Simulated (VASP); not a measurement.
Energy against volume of KTaO₃ (cubic perovskite). Calculation: vdW-DF2, VASP's PBE PAW potentials (set 64) (plane waves; VASP).

| V (Å³/atom) | E (eV/atom) |
|---|---|
| 12.759 | -6.22712 |
| 13.167 | -6.25020 |
| 13.574 | -6.25740 |
| 13.981 | -6.25111 |
| 14.388 | -6.23345 |

Problem. Fit a third-order Birch-Murnaghan equation of state.

Solution. 
```yaml
volume_per_atom: 13.58 Å^3/atom
bulk_modulus: 176 GPa
pressure_derivative_of_the_bulk_modulus: 4.54
lattice_constant_a: 4.079 Å
```

Measured: bulk modulus 220 GPa (computed value off by -20.0 %), as given by S. Tinte et al., Physical review. B, Condensed matter (1998), arXiv:cond-mat/9809379. The calculation is for a static lattice, while the measured bulk modulus holds thermal and zero-point effects, which are part of the difference.

The compound is KTaO3 in the cubic perovskite structure. It was relaxed first, which changed the volume by +7 %.
